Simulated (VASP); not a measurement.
# Ba2H3I (P-3m1) in VASP: notebook, part 2 of 2

VASP 6.6.1. Earlier steps stand in the parts before.

### 5 Single point, r2SCAN

POSCAR

```
Ba2H3I
1.0
    4.5817670300      0.0000000000      0.0000000000
   -2.2908840200      3.9679264000      0.0000000000
    0.0000000000      0.0000000000      7.9595667091
Ba H I
2 3 1
Direct
    0.6666666667      0.3333333333      0.6847190000
    0.3333333333      0.6666666667      0.3152810000
    0.6666666667      0.3333333333      0.3561010000
    0.3333333333      0.6666666667      0.6438990000
    0.0000000000      0.0000000000      0.5000000000
    0.0000000000      0.0000000000      0.0000000000
```

INCAR.step1

```
SYSTEM = Ba2H3I
PREC = Accurate ; ENCUT = 520
ISMEAR = -1 ; SIGMA = 0.02
LREAL = .False. ; LASPH = .True.
NELM = 100 ; NBANDS = 24
GGA = PE ; ALGO = Normal
EDIFF = 1E-4 ; LWAVE = .True.
LCHARG = .False.
```

INCAR.step2

```
SYSTEM = Ba2H3I
PREC = Accurate ; ENCUT = 520
EDIFF = 1E-7 ; ISMEAR = -1
SIGMA = 0.02 ; LREAL = .False.
LASPH = .True. ; NELM = 100
ALGO = Normal ; ISIF = 2
LWAVE = .False. ; LCHARG = .True.
METAGGA = R2SCAN ; LMIXTAU = .True.
LELF = .True. ; LVHAR = .True.
NBANDS = 24 ; ISTART = 1
```

KPOINTS

```
Automatic mesh
0
Gamma
  6 6 4
  0 0 0
```

Potentials or basis: VASP PAW PBE potentials, release 64 (Ba_sv, H, I).

On the command line:

```console
cat potpaw_PBE.64/Ba_sv/POTCAR potpaw_PBE.64/H/POTCAR potpaw_PBE.64/I/POTCAR > POTCAR
cp INCAR.step1 INCAR
mpirun -np 1 vasp_std > vasp.out
cp INCAR.step2 INCAR
mpirun -np 1 vasp_std > vasp.out
```

OUTCAR:

```text
SYSTEM = Ba2H3I
   PREC = Accurate
   ENCUT = 520
   EDIFF = 1E-7
   ISMEAR = -1
   LREAL = .False.
   LASPH = .True.
   NELM = 100
   ISIF = 2
   METAGGA = R2SCAN
   ISTART = 1

 ion  position               nearest neighbor table
   1  0.667  0.333  0.685-   3 2.62   4 2.67   4 2.67   4 2.67   6 3.65   6 3.65   6 3.65   2 3.96
                             2 3.96   2 3.96
   2  0.333  0.667  0.315-   4 2.62   3 2.67   3 2.67   3 2.67   6 3.65   6 3.65   6 3.65   1 3.96
                             1 3.96   1 3.96
   3  0.667  0.333  0.356-   1 2.62   2 2.67   2 2.67   2 2.67
   4  0.333  0.667  0.644-   2 2.62   1 2.67   1 2.67   1 2.67
   5  0.000  0.000  0.500-
   6  0.000  0.000  0.000-   1 3.65   2 3.65   1 3.65   2 3.65   1 3.65   2 3.65

  LATTYP: Found a hexagonal cell.
 ALAT       =     4.5817670300
 C/A-ratio  =     1.7372264144

  Lattice vectors:

 A1 = (   4.5817670300,   0.0000000000,   0.0000000000)
 A2 = (  -2.2908840200,   3.9679264000,   0.0000000000)
 A3 = (   0.0000000000,   0.0000000000,   7.9595667091)

Analysis of symmetry for initial positions (statically):
=====================================================================
 Subroutine PRICEL returns:
 Original cell was already a primitive cell.

 Routine SETGRP: Setting up the symmetry group for a
 hexagonal supercell.

 Subroutine GETGRP returns: Found 12 space group operations
 (whereof 12 operations were pure point group operations)
 out of a pool of 24 trial point group operations.

The static configuration has the point symmetry D_3d.

Analysis of symmetry for dynamics (positions and initial velocities):
=====================================================================
 Subroutine PRICEL returns:
 Original cell was already a primitive cell.

 Routine SETGRP: Setting up the symmetry group for a
 hexagonal supercell.

 Subroutine GETGRP returns: Found 12 space group operations
 (whereof 12 operations were pure point group operations)
 out of a pool of 24 trial point group operations.

The dynamic configuration has the point symmetry D_3d.

 Subroutine INISYM returns: Found 12 space group operations
 (whereof 12 operations are pure point group operations),
 and found     1 'primitive' translations

----------------------------------------------------------------------------------------

                                     Primitive cell

  volume of cell :     144.7058

  direct lattice vectors                    reciprocal lattice vectors
     4.581767030  0.000000000  0.000000000     0.218256405  0.126010430  0.000000000
    -2.290884020  3.967926400  0.000000000     0.000000000  0.252020804  0.000000000
     0.000000000  0.000000000  7.959566709     0.000000000  0.000000000  0.125634979

  length of vectors
     4.581767030  4.581767073  7.959566709     0.252020806  0.252020804  0.125634979

  position of ions in fractional coordinates (direct lattice)
     0.666666667  0.333333333  0.684719000
     0.333333333  0.666666667  0.315281000
     0.666666667  0.333333333  0.356101000
     0.333333333  0.666666667  0.643899000
     0.000000000  0.000000000  0.500000000
     0.000000000  0.000000000  0.000000000

  ion indices of the primitive-cell ions
   primitive index   ion index
[... 34 lines left out ...]
            Coordinates               Weight
  0.000000  0.000000  0.000000      1.000000
  0.166667 -0.000000  0.000000      6.000000
  0.333333  0.000000  0.000000      6.000000
  0.500000  0.000000  0.000000      3.000000
  0.166667  0.166667  0.000000      6.000000
  0.333333  0.166667  0.000000     12.000000
[... 16 lines left out ...]
  0.333333  0.166667  0.500000     12.000000
  0.333333  0.333333  0.500000      2.000000
   k-points           NKPTS =     24   k-points in BZ     NKDIM =     24   number of bands    NBANDS=     24
   number of dos      NEDOS =    301   number of ions     NIONS =      6
   total plane-waves  NPLWV =  77760
   dimension x,y,z NGX =    36 NGY =   36 NGZ =   60
   dimension x,y,z NGXF=    72 NGYF=   72 NGZF=  120
   ions per type =               2   3   1
   NGX,Y,Z   is equivalent  to a cutoff of  13.06, 13.06, 12.53 a.u.
   NGXF,Y,Z  is equivalent  to a cutoff of  26.12, 26.12, 25.06 a.u.
 SYSTEM =  Ba2H3I
   PREC   = accura    normal or accurate (medium, high low for compatibility)
   ISTART =      1    job   : 0-new  1-cont  2-samecut
   ICHARG =      0    charge: 1-file 2-atom 10-const
   ISPIN  =      1    spin polarized calculation?
   LNONCOLLINEAR =      F non collinear calculations
   LSORBIT =      F    spin-orbit coupling
   LASPH  =      T    aspherical Exc in radial PAW
   ENCUT  =  520.0 eV  38.22 Ry    6.18 a.u.   8.52  8.52 14.80*2*pi/ulx,y,z
   NELM   =    100;   NELMIN=  2; NELMDL=  0     # of ELM steps
   EDIFF  = 0.1E-06   stopping-criterion for ELM
   LREAL  =      F    real-space projection
   EDIFFG = 0.1E-05   stopping-criterion for IOM
   NSW    =      0    number of steps for IOM
   IBRION =     -1    ionic relax: 0-MD 1-quasi-New 2-CG
   NFREE  =      0    steps in history (QN), initial steepest desc. (CG)
   ISIF   =      2    stress and relaxation
   ISYM   =      2    0-nonsym 1-usesym 2-fastsym
   POTIM  = 0.5000    time-step for ionic-motion
   TEBEG  =    0.0;   TEEND  =   0.0 temperature during run
   PSTRESS=    0.0 pullay stress
   NELECT =      30.0000    total number of electrons
   NUPDOWN=      -1.0000    fix difference up-down
   EMIN   =  10.00;   EMAX   =-10.00  energy-range for DOS
   EFERMI =   0.00;   METHOD = LEGACY
   ISMEAR =    -1;   SIGMA  =   0.02  broadening in eV -4-tet -1-fermi 0-gaus
   EFERMI_NEDOS =   21; number of points for ismear=-14 and -15
   IALGO  =     38    algorithm
   IMIX   =      4    mixing-type and parameters
     AMIX     =   0.40;   BMIX     =  1.00
     AMIX_MAG =   1.60;   BMIX_MAG =  1.00
  volume/ion in A,a.u.               =      24.12       162.75
  Fermi-wavevector in a.u.,A,eV,Ry     =   0.968917  1.830988 12.773151  0.938800
  Thomas-Fermi vector in A             =   2.098926
   LORBIT       =      0    0 simple, 1 ext, 2 COOP (PROOUT), +10 PAW based schemes
   METAGGA = R2SCAN    functional components
   LHFCALC =     F    Hartree Fock is set to
   AEXX    =    0.0000 exact exchange contribution
   IVDW    =     0    specifies the selected vdW correction
   LEPSILON=     F    determine dielectric tensor
   LRPA    =     F    only Hartree local field effects (RPA)
 non-spin polarized calculation
  energy-cutoff  :      520.00
  volume of cell :      144.71
 maximum number of plane-waves:      3954
 NGX is ok and might be reduce to    36
   NGX = 17   NGY = 17   NGZ = 29

 number of electron      30.0000000 magnetization

 Free energy of the ion-electron system (eV)
  ---------------------------------------------------
  ext. energy  EPLUGINS =         0.00000000
  ---------------------------------------------------
  free energy    TOTEN  =       -93.96928553 eV

  energy without entropy =      -93.96928553  energy(sigma->0) =      -93.96928553

 E-fermi :   2.4104     XC(G=0):  -8.7382

 val. band max:        1.9836297071   @ k =   0.0000   0.0000   0.5000
 cond. band min:       4.6522070768   @ k =   0.5000   0.0000   0.5000
 fundamental gap:      2.6685773697
 Fermi energy:         2.4103929497

 k-point     1 :       0.0000    0.0000    0.0000
  band No.  band energies     occupation
      1     -26.1832      2.00000
      2     -26.0891      2.00000
      3     -11.9931      2.00000
      4     -10.8254      2.00000
      5     -10.8254      2.00000
      6     -10.7918      2.00000
[... 637 lines left out ...]
     23       7.7030      0.00000
     24       7.7938      0.00000

------------------------ aborting loop because EDIFF is reached ----------------------------------------

  FORCE on cell =-STRESS in cart. coord.  units (eV):
  Direction    XX          YY          ZZ          XY          YZ          ZX
  --------------------------------------------------------------------------------------
  -------------------------------------------------------------------------------------
  Total       -0.4634005     -0.4634005      0.8357187      0.0000001      0.0000000      0.0000000
  in kB       -5.1307526     -5.1307520      9.2530453      0.0000007      0.0000000      0.0000000
  external PRESSURE =      -0.3361531 kB  Pullay stress =       0.0000000 kB

 VOLUME and BASIS-vectors are now :
 -----------------------------------------------------------------------------
  energy-cutoff  :      520.00
  volume of cell :      144.71
      direct lattice vectors                 reciprocal lattice vectors
     4.581767030  0.000000000  0.000000000     0.218256405  0.126010430  0.000000000
    -2.290884020  3.967926400  0.000000000     0.000000000  0.252020804  0.000000000
     0.000000000  0.000000000  7.959566709     0.000000000  0.000000000  0.125634979

 POSITION                                       TOTAL-FORCE (eV/Angst)
 -----------------------------------------------------------------------------------
      2.29088      1.32264      5.45007         0.000000      0.000000      0.062551
     -0.00000      2.64528      2.50950         0.000000     -0.000000     -0.062551
      2.29088      1.32264      2.83441         0.000000     -0.000000     -0.051935
     -0.00000      2.64528      5.12516        -0.000000      0.000000      0.051935
      0.00000      0.00000      3.97978         0.000000      0.000000      0.000000
      0.00000      0.00000      0.00000         0.000000      0.000000      0.000000
 -----------------------------------------------------------------------------------
    total drift:                               -0.000000      0.000000      0.000000

  FREE ENERGIE OF THE ION-ELECTRON SYSTEM (eV)
  ---------------------------------------------------
  free  energy   TOTEN  =       -93.9692855310 eV

  energy  without entropy=      -93.9692855310  energy(sigma->0) =      -93.96928553
```

It took 2.8 min on 1 thread of Intel Xeon 6975P-C (Granite Rapids), shared host; peak memory 0.34 GiB.

Results:

```
Free energy            : -93.9693 eV
Pressure               : 0.0 GPa
Largest force          : 0.063 eV/Å
Band gap on the k mesh : 2.67 eV, indirect (least direct gap 2.96 eV)
```

Forces in eV/Å, atoms in the order of the input:
```
Ba   0.000  0.000  0.063
Ba   0.000  0.000 -0.063
H    0.000  0.000 -0.052
H    0.000  0.000  0.052
H    0.000  0.000  0.000
I    0.000  0.000  0.000
```

Stress tensor (GPa, compression positive):
```
-0.51  0.00  0.00
 0.00 -0.51  0.00
 0.00  0.00  0.93
```

Caveat: the PAW data sets were made with another functional, which shifts forces and pressure a little; spin-orbit coupling is left out, which moves the levels of the heavy elements. A k mesh can miss the band edges.

### 6 Single point, r2SCAN

Edit POSCAR of step 5 so:

```diff
@@ -2,5 +2,5 @@
 1.0
-    4.5817670300      0.0000000000      0.0000000000
-   -2.2908840200      3.9679264000      0.0000000000
-    0.0000000000      0.0000000000      7.9595667091
+    4.6271310600      0.0000000000      0.0000000000
+   -2.3135660400      4.0072128000      0.0000000000
+    0.0000000000      0.0000000000      7.8042618224
 Ba H I
```

INCAR.step1

```
SYSTEM = Ba2H3I
PREC = Accurate
ENCUT = 520
ISMEAR = -1
SIGMA = 0.02
LREAL = .FALSE.
LASPH = .TRUE.
NELM = 100
NBANDS = 24
GGA = PE
ALGO = Normal
EDIFF = 1E-4
LWAVE = .TRUE.
LCHARG = .FALSE.
```

INCAR.step2

```
SYSTEM = Ba2H3I
PREC = Accurate
ENCUT = 520
EDIFF = 1E-7
ISMEAR = -1
SIGMA = 0.02
LREAL = .FALSE.
LASPH = .TRUE.
NELM = 100
ALGO = Normal
ISIF = 2
LWAVE = .FALSE.
LCHARG = .FALSE.
METAGGA = R2SCAN
LMIXTAU = .TRUE.
NBANDS = 24
ISTART = 1
```

KPOINTS

```
Automatic mesh
0
G
  6 6 4
  0 0 0
```

Potentials or basis: VASP PAW PBE potentials, release 64 (Ba_sv, H, I).

On the command line:

```console
cat potpaw_PBE.64/Ba_sv/POTCAR potpaw_PBE.64/H/POTCAR potpaw_PBE.64/I/POTCAR > POTCAR
cp INCAR.step1 INCAR
mpirun -np 1 vasp_std > vasp.out
cp INCAR.step2 INCAR
mpirun -np 1 vasp_std > vasp.out
```

It took 3 min on 1 thread of Intel Xeon 6975P-C (Granite Rapids), shared host; peak memory 0.35 GiB.

It converged, with:

| Quantity | Value |
| --- | --- |
| Free energy | -93.9315 eV |
| Pressure | 0.0 GPa |
| Largest force | 0.152 eV/Å |
| Band gap on the k mesh | 2.69 eV, indirect (least direct gap 2.92 eV) |

Forces in eV/Å, atoms in the order of the input:
```
Ba   0.000  0.000  0.152
Ba   0.000  0.000 -0.152
H    0.000  0.000 -0.116
H    0.000  0.000  0.116
H    0.000  0.000  0.000
I    0.000  0.000  0.000
```

Stress tensor (GPa, compression positive):
```
-0.92  0.00  0.00
 0.00 -0.92  0.00
 0.00  0.00  1.90
```

Levels at points of the mesh, in eV from the valence-band top:
```csv
k point,band 11,band 12,band 13,band 14,band 15,band 16,band 17,band 18,band 19,band 20
"(0.00, 0.00, 0.00)",-3.39,-2.53,-2.53,-2.10,-0.05,3.09,3.09,3.26,3.26,3.26
"(0.50, 0.00, 0.00)",-3.31,-2.85,-2.18,-1.83,-1.63,3.45,3.92,4.08,4.45,5.21
"(0.00, 0.00, 0.50)",-2.62,-2.56,-2.56,-2.08,0.00,2.92,2.92,3.19,3.84,3.84
"(0.50, 0.00, 0.50)",-3.30,-2.83,-2.03,-1.97,-1.76,2.69,3.36,3.76,5.24,5.50
```

Caveat: the PAW data sets were made with another functional, which shifts forces and pressure a little; spin-orbit coupling is left out, which moves the levels of the heavy elements.
